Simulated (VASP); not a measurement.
# CdPd (P4/mmm) in VASP: relaxation of cell and atoms with r2SCAN

Aim: the relaxation of cell and atoms of CdPd with r2SCAN.

All numbers are computed with VASP 6.6.1; they aren't measurements. Logs are shortened: lines on timing, memory, paths and dates and some standing lists are left out, and cuts for length are marked.

## Step 1: The cell of the first run

Symmetry: P4/mmm, No. 123, tetragonal system. The conventional cell has a = 3.028 Å, b = 3.028 Å, c = 3.631 Å, α = 90.00°, β = 90.00°, γ = 90.00°. Within 3.7 Å of Cd (site symmetry 4/mmm) lie 8 Pd at 2.81 Å and 6 Cd at 3.03 to 3.63 Å. Within 3.7 Å of Pd (site symmetry 4/mmm) lie 8 Cd at 2.81 Å and 6 Pd at 3.03 to 3.63 Å.

## Step 2: Relaxation of cell and atoms, r2SCAN

Contents of POSCAR:

```
CdPd
1.0
    3.0276000000      0.0000000000      0.0000000000
    0.0000000000      3.0276000000      0.0000000000
    0.0000000000      0.0000000000      3.6310000000
Cd Pd
1 1
Direct
    0.0000000000      0.0000000000      0.0000000000
    0.5000000000      0.5000000000      0.5000000000
```

Contents of INCAR.step1:

```
SYSTEM = CdPd
ALGO = Normal
EDIFF = 1E-4
ENCUT = 600
GGA = PE
ISMEAR = -1
LASPH = .TRUE.
LCHARG = .FALSE.
LREAL = .FALSE.
LWAVE = .TRUE.
NELM = 100
PREC = Accurate
SIGMA = 0.1
```

Contents of INCAR.step2:

```
SYSTEM = CdPd
ALGO = Normal
EDIFF = 1E-6
EDIFFG = -0.01
ENCUT = 600
IBRION = 2
ISIF = 3
ISMEAR = -1
ISTART = 1
LASPH = .TRUE.
LCHARG = .FALSE.
LMIXTAU = .TRUE.
LREAL = .FALSE.
LWAVE = .FALSE.
METAGGA = R2SCAN
NELM = 100
NSW = 80
PREC = Accurate
SIGMA = 0.1
```

Contents of KPOINTS:

```
k-points
0
G
  10 10 9
  0 0 0
```

Potentials or basis: VASP PAW PBE potentials, release 64 (Cd, Pd).

Launch:

```console
cat potpaw_PBE.64/Cd/POTCAR potpaw_PBE.64/Pd/POTCAR > POTCAR
cp INCAR.step1 INCAR
mpirun -np 1 vasp_std > vasp.out
cp INCAR.step2 INCAR
mpirun -np 1 vasp_std > vasp.out
```

OUTCAR:

```text
SYSTEM = CdPd
   EDIFF = 1E-6
   EDIFFG = -0.01
   ENCUT = 600
   IBRION = 2
   ISIF = 3
   ISMEAR = -1
   ISTART = 1
   LASPH = .TRUE.
   LREAL = .FALSE.
   METAGGA = R2SCAN
   NELM = 100
   NSW = 80
   PREC = Accurate

 ion  position               nearest neighbor table
   1  0.000  0.000  0.000-   2 2.81   2 2.81   2 2.81   2 2.81   2 2.81   2 2.81   2 2.81   2 2.81

   2  0.500  0.500  0.500-   1 2.81   1 2.81   1 2.81   1 2.81   1 2.81   1 2.81   1 2.81   1 2.81

  LATTYP: Found a simple tetragonal cell.
 ALAT       =     3.0276000000
 C/A-ratio  =     1.1992997754

  Lattice vectors:

 A1 = (   3.0276000000,   0.0000000000,   0.0000000000)
 A2 = (   0.0000000000,   3.0276000000,   0.0000000000)
 A3 = (   0.0000000000,   0.0000000000,   3.6310000000)

Analysis of symmetry for initial positions (statically):
=====================================================================
 Subroutine PRICEL returns:
 Original cell was already a primitive cell.

 Routine SETGRP: Setting up the symmetry group for a
 simple tetragonal supercell.

 Subroutine GETGRP returns: Found 16 space group operations
 (whereof 16 operations were pure point group operations)
 out of a pool of 16 trial point group operations.

The static configuration has the point symmetry D_4h.

Analysis of symmetry for dynamics (positions and initial velocities):
=====================================================================
 Subroutine PRICEL returns:
 Original cell was already a primitive cell.

 Routine SETGRP: Setting up the symmetry group for a
 simple tetragonal supercell.

 Subroutine GETGRP returns: Found 16 space group operations
 (whereof 16 operations were pure point group operations)
 out of a pool of 16 trial point group operations.

The dynamic configuration has the point symmetry D_4h.

 Subroutine INISYM returns: Found 16 space group operations
 (whereof 16 operations are pure point group operations),
 and found     1 'primitive' translations

----------------------------------------------------------------------------------------

                                     Primitive cell

  volume of cell :      33.2831

  direct lattice vectors                    reciprocal lattice vectors
     3.027600000  0.000000000  0.000000000     0.330294623  0.000000000  0.000000000
     0.000000000  3.027600000  0.000000000     0.000000000  0.330294623  0.000000000
     0.000000000  0.000000000  3.631000000     0.000000000  0.000000000  0.275406224

  length of vectors
     3.027600000  3.027600000  3.631000000     0.330294623  0.330294623  0.275406224

  position of ions in fractional coordinates (direct lattice)
     0.000000000  0.000000000  0.000000000
     0.500000000  0.500000000  0.500000000

  ion indices of the primitive-cell ions
   primitive index   ion index
                 1           1
                 2           2

----------------------------------------------------------------------------------------

 KPOINTS: k-points

Automatic generation of k-mesh.
 Grid dimensions read from file:
 generate k-points for:   10   10    9

 Generating k-lattice:

  Cartesian coordinates                     Fractional coordinates (reciprocal lattice)
     0.033029462  0.000000000  0.000000000     0.100000000  0.000000000  0.000000000
     0.000000000  0.033029462  0.000000000     0.000000000  0.100000000  0.000000000
     0.000000000  0.000000000  0.030600692     0.000000000  0.000000000  0.111111111

  Length of vectors
     0.033029462  0.033029462  0.030600692

  Shift w.r.t. Gamma in fractional coordinates (k-lattice)
     0.000000000  0.000000000  0.000000000

 Subroutine IBZKPT returns following result:
 ===========================================

 Found    105 irreducible k-points:

 Following reciprocal coordinates:
            Coordinates               Weight
  0.000000  0.000000  0.000000      1.000000
  0.100000  0.000000  0.000000      4.000000
  0.200000  0.000000  0.000000      4.000000
  0.300000  0.000000  0.000000      4.000000
  0.400000  0.000000  0.000000      4.000000
  0.500000  0.000000  0.000000      2.000000
[... 16 lines left out ...]
  0.100000  0.000000  0.111111      8.000000
  0.200000  0.000000  0.111111      8.000000
 [... further k-points ...]
   k-points           NKPTS =    105   k-points in BZ     NKDIM =    105   number of bands    NBANDS=     15
   number of dos      NEDOS =    301   number of ions     NIONS =      2
   total plane-waves  NPLWV =  17280
   dimension x,y,z NGX =    24 NGY =   24 NGZ =   30
   dimension x,y,z NGXF=    48 NGYF=   48 NGZF=   60
   ions per type =               1   1
   NGX,Y,Z   is equivalent  to a cutoff of  13.18, 13.18, 13.74 a.u.
   NGXF,Y,Z  is equivalent  to a cutoff of  26.36, 26.36, 27.47 a.u.
 SYSTEM =  CdPd
   PREC   = accura    normal or accurate (medium, high low for compatibility)
   ISTART =      1    job   : 0-new  1-cont  2-samecut
   ICHARG =      0    charge: 1-file 2-atom 10-const
   ISPIN  =      1    spin polarized calculation?
   LNONCOLLINEAR =      F non collinear calculations
   LSORBIT =      F    spin-orbit coupling
   LASPH  =      T    aspherical Exc in radial PAW
   ENCUT  =  600.0 eV  44.10 Ry    6.64 a.u.   6.05  6.05  7.25*2*pi/ulx,y,z
   NELM   =    100;   NELMIN=  2; NELMDL=  0     # of ELM steps
   EDIFF  = 0.1E-05   stopping-criterion for ELM
   LREAL  =      F    real-space projection
   EDIFFG = -.1E-01   stopping-criterion for IOM
   NSW    =     80    number of steps for IOM
   IBRION =      2    ionic relax: 0-MD 1-quasi-New 2-CG
   NFREE  =      1    steps in history (QN), initial steepest desc. (CG)
   ISIF   =      3    stress and relaxation
   ISYM   =      2    0-nonsym 1-usesym 2-fastsym
   POTIM  = 0.5000    time-step for ionic-motion
   TEBEG  =    0.0;   TEEND  =   0.0 temperature during run
   PSTRESS=    0.0 pullay stress
   NELECT =      22.0000    total number of electrons
   NUPDOWN=      -1.0000    fix difference up-down
   EMIN   =  10.00;   EMAX   =-10.00  energy-range for DOS
   EFERMI =   0.00;   METHOD = LEGACY
   ISMEAR =    -1;   SIGMA  =   0.10  broadening in eV -4-tet -1-fermi 0-gaus
   EFERMI_NEDOS =   21; number of points for ismear=-14 and -15
   IALGO  =     38    algorithm
   IMIX   =      4    mixing-type and parameters
     AMIX     =   0.40;   BMIX     =  1.00
     AMIX_MAG =   1.60;   BMIX_MAG =  1.00
  volume/ion in A,a.u.               =      16.64       112.30
  Fermi-wavevector in a.u.,A,eV,Ry     =   1.426072  2.694884 27.669896  2.033680
  Thomas-Fermi vector in A             =   2.546388
   LORBIT       =      0    0 simple, 1 ext, 2 COOP (PROOUT), +10 PAW based schemes
   METAGGA = R2SCAN    functional components
   LHFCALC =     F    Hartree Fock is set to
   AEXX    =    0.0000 exact exchange contribution
   IVDW    =     0    specifies the selected vdW correction
   LEPSILON=     F    determine dielectric tensor
   LRPA    =     F    only Hartree local field effects (RPA)
 conjugate gradient relaxation of ions
 non-spin polarized calculation
  energy-cutoff  :      600.00
  volume of cell :       33.28
 maximum number of plane-waves:      1132
   NGX = 13   NGY = 13   NGZ = 15

--------------------------------------- Ionic step        1  -------------------------------------------

 number of electron      21.9999992 magnetization

 Free energy of the ion-electron system (eV)
  ---------------------------------------------------
  ext. energy  EPLUGINS =         0.00000000
  ---------------------------------------------------
  free energy    TOTEN  =       -43.93470827 eV

  energy without entropy =      -43.91352857  energy(sigma->0) =      -43.92411842

------------------------ aborting loop because EDIFF is reached ----------------------------------------

  FORCE on cell =-STRESS in cart. coord.  units (eV):
  Direction    XX          YY          ZZ          XY          YZ          ZX
  --------------------------------------------------------------------------------------
  -------------------------------------------------------------------------------------
  Total        0.6681265      0.6681265      0.7443857      0.0000000      0.0000000      0.0000000
  in kB       32.1622194     32.1622194     35.8331793      0.0000000      0.0000000      0.0000000
  external PRESSURE =      33.3858727 kB  Pullay stress =       0.0000000 kB

 VOLUME and BASIS-vectors are now :
 -----------------------------------------------------------------------------
  energy-cutoff  :      600.00
  volume of cell :       33.28
      direct lattice vectors                 reciprocal lattice vectors
     3.027600000  0.000000000  0.000000000     0.330294623  0.000000000  0.000000000
     0.000000000  3.027600000  0.000000000     0.000000000  0.330294623  0.000000000
     0.000000000  0.000000000  3.631000000     0.000000000  0.000000000  0.275406224
[... 109 lines left out ...]
 POSITION                                       TOTAL-FORCE (eV/Angst)
 -----------------------------------------------------------------------------------
      0.00000      0.00000      3.66546         0.000000      0.000000      0.000000
      1.52513      1.52513      1.83273        -0.000000     -0.000000      0.000000
 -----------------------------------------------------------------------------------
    total drift:                                0.000000      0.000000     -0.000000

  FREE ENERGIE OF THE ION-ELECTRON SYSTEM (eV)
  ---------------------------------------------------
  free  energy   TOTEN  =       -43.9430480062 eV

  energy  without entropy=      -43.9213423639  energy(sigma->0) =      -43.93219519

--------------------------------------- Ionic step        5  -------------------------------------------

 number of electron      21.9999995 magnetization

 Free energy of the ion-electron system (eV)
  ---------------------------------------------------
  ext. energy  EPLUGINS =         0.00000000
  ---------------------------------------------------
  free energy    TOTEN  =       -43.94317969 eV

  energy without entropy =      -43.92172760  energy(sigma->0) =      -43.93245365

 E-fermi :   6.1063     XC(G=0): -13.1723

 val. band max:        6.1048983538   @ k =   0.4000   0.1000   0.4444
 cond. band min:       6.1410439921   @ k =   0.4000   0.3000   0.3333
 fundamental gap:      0.0361456383
 Fermi energy:         6.1062683961

 k-point     1 :       0.0000    0.0000    0.0000
  band No.  band energies     occupation
      1      -3.7383      2.00000
      2      -3.5355      2.00000
      3      -2.7083      2.00000
      4      -2.7083      2.00000
      5      -2.6090      2.00000
      6      -2.4834      2.00000
      7       2.4541      2.00000
      8       2.7982      2.00000
      9       4.2385      2.00000
     10       4.2385      2.00000
     11       4.5179      2.00000
     12       9.3272      0.00000
     13      14.7185      0.00000
     14      14.7185      0.00000
     15      15.4258      0.00000
[... 397 lines left out ...]
 k-point    24 :       0.2000    0.0000    0.1111
  band No.  band energies     occupation
      1      -3.5686      2.00000
      2      -3.2364      2.00000
      3      -2.8893      2.00000
      4      -2.6746      2.00000
      5      -2.5953      2.00000
      6      -1.6637      2.00000
      7       2.5571      2.00000
      8       2.9693      2.00000
      9       3.4310      2.00000
     10       4.0449      2.00000
     11       4.2469      2.00000
     12       9.8255      0.00000
     13      11.1735      0.00000
     14      16.2996      0.00000
     15      16.9729      0.00000

 [... further k-points ...]

------------------------ aborting loop because EDIFF is reached ----------------------------------------

  FORCE on cell =-STRESS in cart. coord.  units (eV):
  Direction    XX          YY          ZZ          XY          YZ          ZX
  --------------------------------------------------------------------------------------
  -------------------------------------------------------------------------------------
  Total       -0.0060199     -0.0060199      0.0153909      0.0000000      0.0000000      0.0000000
  in kB       -0.2828368     -0.2828368      0.7231254      0.0000000      0.0000000      0.0000000
  external PRESSURE =       0.0524839 kB  Pullay stress =       0.0000000 kB

 VOLUME and BASIS-vectors are now :
 -----------------------------------------------------------------------------
  energy-cutoff  :      600.00
  volume of cell :       34.10
      direct lattice vectors                 reciprocal lattice vectors
     3.046806794 -0.000000000 -0.000000000     0.328212475 -0.000000000 -0.000000000
     0.000000000  3.046806794  0.000000000     0.000000000  0.328212475 -0.000000000
     0.000000000  0.000000000  3.673429457    -0.000000000 -0.000000000  0.272225181

 POSITION                                       TOTAL-FORCE (eV/Angst)
 -----------------------------------------------------------------------------------
      0.00000      0.00000      0.00000         0.000000      0.000000      0.000000
      1.52340      1.52340      1.83671        -0.000000     -0.000000      0.000000
 -----------------------------------------------------------------------------------
    total drift:                                0.000000      0.000000     -0.000000

  FREE ENERGIE OF THE ION-ELECTRON SYSTEM (eV)
  ---------------------------------------------------
  free  energy   TOTEN  =       -43.9431796943 eV

  energy  without entropy=      -43.9217276040  energy(sigma->0) =      -43.93245365

 reached required accuracy - stopping structural energy minimisation
```

Run time: 20 min. Hardware: 1 thread of Intel Xeon 8259CL, shared host; peak memory 0.19 GiB.

Results:

| Property | Result |
| --- | --- |
| Free energy | -43.9432 eV |
| Relaxed volume | 17.05 Å³/atom |
| Relaxed cell | a = 3.047 Å, b = 3.047 Å, c = 3.673 Å, α = 90.00°, β = 90.00°, γ = 90.00° |
| Space group after relaxing (to 0.1 Å) | P4/mmm (No. 123) |
| Energy gained by relaxing | 4.2 meV/atom |
| Ionic steps | 5 |
| Pressure after relaxing | 0.0 GPa |
| Band gap on the k mesh | zero (bands 11 and 12 overlap by 5.80 eV) |

Stress tensor (GPa, compression positive):
```
-0.03  0.00  0.00
 0.00 -0.03  0.00
 0.00  0.00  0.07
```

The path:
| step | energy change (eV) | largest force (eV/Å) | pressure (GPa) | volume (Å³) |
| --- | --- | --- | --- | --- |
| 1 | 0.0000 | 0.0000 | 3.34 | 33.28 |
| 2 | 0.0002 | 0.0000 | -2.98 | 34.98 |
| 3 | -0.0083 | 0.0000 | -0.01 | 34.10 |
| 4 | -0.0083 | 0.0000 | 0.00 | 34.10 |
| 5 | -0.0085 | 0.0000 | 0.01 | 34.10 |

Final structure:
```
CELL_PARAMETERS angstrom
3.04681 0.00000 0.00000
0.00000 3.04681 0.00000
0.00000 0.00000 3.67343
ATOMIC_POSITIONS crystal
Cd 0.00000 0.00000 0.00000
Pd 0.50000 0.50000 0.50000
```

Levels at points of the mesh, in eV from the Fermi level:
```tsv
k point	band 8	band 9	band 10	band 11	band 12	band 13	band 14	band 15
(0.00, 0.00, 0.00)	-3.31	-1.87	-1.87	-1.59	3.22	8.61	8.61	9.32
(0.50, 0.00, 0.00)	-3.53	-3.46	-2.57	-2.05	0.21	10.38	10.45	10.67
(0.50, 0.50, 0.00)	-2.34	-2.34	-0.94	0.09	0.09	4.89	5.54	10.88
```

Caveat: the PAW data sets were made with another functional, which shifts forces and pressure a little. Zero-point motion and thermal expansion aren't in these numbers.

The gap in the log of VASP goes by the Fermi energy; the results here count the filled bands.